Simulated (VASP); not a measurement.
# SrTl (Pm-3m) in VASP: a series of runs, part 2 of 2

VASP 6.6.1. Earlier steps stand in the parts before.

**4. Single point, r2SCAN**

This run uses another cell than the first one, of 33.64 Å³/atom, 1.027 times its volume.

Input file POSCAR:

```
SrTl
1.0
    4.0673662855      0.0000000000      0.0000000000
    0.0000000000      4.0673662855      0.0000000000
    0.0000000000      0.0000000000      4.0673662855
Sr Tl
1 1
Direct
    0.0000000000      0.0000000000      0.0000000000
    0.5000000000      0.5000000000      0.5000000000
```

Input file INCAR.step1:

```
SYSTEM = SrTl
  ALGO = Normal
  EDIFF = 1E-4
  ENCUT = 520
  GGA = PE
  ISMEAR = 0
  LASPH = .True.
  LCHARG = .False.
  LREAL = .False.
  LWAVE = .True.
  NBANDS = 18
  NELM = 100
  PREC = Accurate
  SIGMA = 0.1
```

Input file INCAR.step2:

```
SYSTEM = SrTl
  ALGO = Normal
  EDIFF = 1E-6
  ENCUT = 520
  ISIF = 2
  ISMEAR = 0
  ISTART = 1
  LASPH = .True.
  LCHARG = .False.
  LMIXTAU = .True.
  LREAL = .False.
  LWAVE = .False.
  METAGGA = R2SCAN
  NBANDS = 18
  NELM = 100
  PREC = Accurate
  SIGMA = 0.1
```

Input file KPOINTS:

```
k-points
0
Gamma
  10 10 10
  0 0 0
```

Potentials or basis: VASP PAW PBE potentials, release 64 (Sr_sv, Tl_d).

The run is started by

```console
$ cat potpaw_PBE.64/Sr_sv/POTCAR potpaw_PBE.64/Tl_d/POTCAR > POTCAR
$ cp INCAR.step1 INCAR
$ mpirun -np 1 vasp_std > vasp.out
$ cp INCAR.step2 INCAR
$ mpirun -np 1 vasp_std > vasp.out
```

OUTCAR:

```text
SYSTEM = SrTl
   EDIFF = 1E-6
   ENCUT = 520
   ISIF = 2
   ISMEAR = 0
   ISTART = 1
   LASPH = .True.
   LREAL = .False.
   METAGGA = R2SCAN
   NELM = 100
   PREC = Accurate

 ion  position               nearest neighbor table
   1  0.000  0.000  0.000-   2 3.52   2 3.52   2 3.52   2 3.52   2 3.52   2 3.52   2 3.52   2 3.52

   2  0.500  0.500  0.500-   1 3.52   1 3.52   1 3.52   1 3.52   1 3.52   1 3.52   1 3.52   1 3.52

  LATTYP: Found a simple cubic cell.
 ALAT       =     4.0673662855

  Lattice vectors:

 A1 = (   4.0673662855,   0.0000000000,   0.0000000000)
 A2 = (   0.0000000000,   4.0673662855,   0.0000000000)
 A3 = (   0.0000000000,   0.0000000000,   4.0673662855)

Analysis of symmetry for initial positions (statically):
=====================================================================
 Subroutine PRICEL returns:
 Original cell was already a primitive cell.

 Routine SETGRP: Setting up the symmetry group for a
 simple cubic supercell.

 Subroutine GETGRP returns: Found 48 space group operations
 (whereof 48 operations were pure point group operations)
 out of a pool of 48 trial point group operations.

The static configuration has the point symmetry O_h .
[... 161 lines left out ...]

 E-fermi :   4.3107     XC(G=0):  -9.7944

 val. band max:        4.2882985845   @ k =   0.5000   0.5000   0.3000
 cond. band min:       4.3509679643   @ k =   0.3000   0.3000   0.3000
 fundamental gap:      0.0626693798
 Fermi energy:         4.3106839692

 k-point     1 :       0.0000    0.0000    0.0000
  band No.  band energies     occupation
      1     -33.0764      2.00000
      2     -14.4079      2.00000
      3     -14.4079      2.00000
      4     -14.4079      2.00000
      5      -7.6463      2.00000
      6      -7.6463      2.00000
[... 481 lines left out ...]
      5      -7.6133      2.00000
      6      -7.5549      2.00000
[... 10 lines left out ...]
     17      10.3791      0.00000
     18      11.2755      0.00000

 [... further k-points ...]

------------------------ aborting loop because EDIFF is reached ----------------------------------------

  FORCE on cell =-STRESS in cart. coord.  units (eV):
  Direction    XX          YY          ZZ          XY          YZ          ZX
  --------------------------------------------------------------------------------------
  -------------------------------------------------------------------------------------
  Total        0.0087772      0.0087772      0.0087772     -0.0000000      0.0000000     -0.0000000
  in kB        0.2089903      0.2089903      0.2089903     -0.0000000      0.0000000     -0.0000000
  external PRESSURE =       0.2089903 kB  Pullay stress =       0.0000000 kB

 VOLUME and BASIS-vectors are now :
 -----------------------------------------------------------------------------
  energy-cutoff  :      520.00
  volume of cell :       67.29
      direct lattice vectors                 reciprocal lattice vectors
     4.067366286  0.000000000  0.000000000     0.245859342  0.000000000  0.000000000
     0.000000000  4.067366286  0.000000000     0.000000000  0.245859342  0.000000000
     0.000000000  0.000000000  4.067366286     0.000000000  0.000000000  0.245859342

 POSITION                                       TOTAL-FORCE (eV/Angst)
 -----------------------------------------------------------------------------------
      0.00000      0.00000      0.00000         0.000000      0.000000      0.000000
      2.03368      2.03368      2.03368         0.000000      0.000000      0.000000
 -----------------------------------------------------------------------------------
    total drift:                                0.000000      0.000000      0.000000

  FREE ENERGIE OF THE ION-ELECTRON SYSTEM (eV)
  ---------------------------------------------------
  free  energy   TOTEN  =       -69.3228769948 eV

  energy  without entropy=      -69.3212640758  energy(sigma->0) =      -69.32207054
```

It took 4.5 min on 1 thread of AMD EPYC 7R13 (Zen 3), shared host; peak memory 0.19 GiB.

Results:

- Free energy: -69.3229 eV
- Pressure: 0.0 GPa
- Band gap on the k mesh: none (metal or under the smearing width)

Caveat: the PAW data sets were made with another functional, which shifts forces and pressure a little. The run has no spin-orbit coupling, so splittings on Tl are missing.

**5. The runs side by side**

| potentials or basis | cell | k mesh | dipole correction | mesh quality | gap on the mesh (eV) | pressure (GPa) |
| --- | --- | --- | --- | --- | --- | --- |
| VASP PAW PBE potentials, release 64 (Tl_d, Sr_sv) | clean slab, lower half held | 7 × 7 × 1 | yes | not flagged | none | - |
| VASP PAW PBE potentials, release 64 (Sr_sv, Tl_d) | Pm-3m, 32.77 Å³/atom | 4 × 4 × 4 | no | coarse | none | 0.4 |
| VASP PAW PBE potentials, release 64 (Sr_sv, Tl_d) | Pm-3m, 33.64 Å³/atom | 10 × 10 × 10 | no | not flagged | none | 0.0 |

Alike in all rows: task single point; level r2SCAN; no spin polarisation; cutoff (eV) 520; smearing gaussian 0.1 eV.

Caveats: some runs use coarse meshes; the PAW data sets were made with another functional, which shifts forces and pressure a little.

Absolute energies hang on the potentials; compare differences alone.
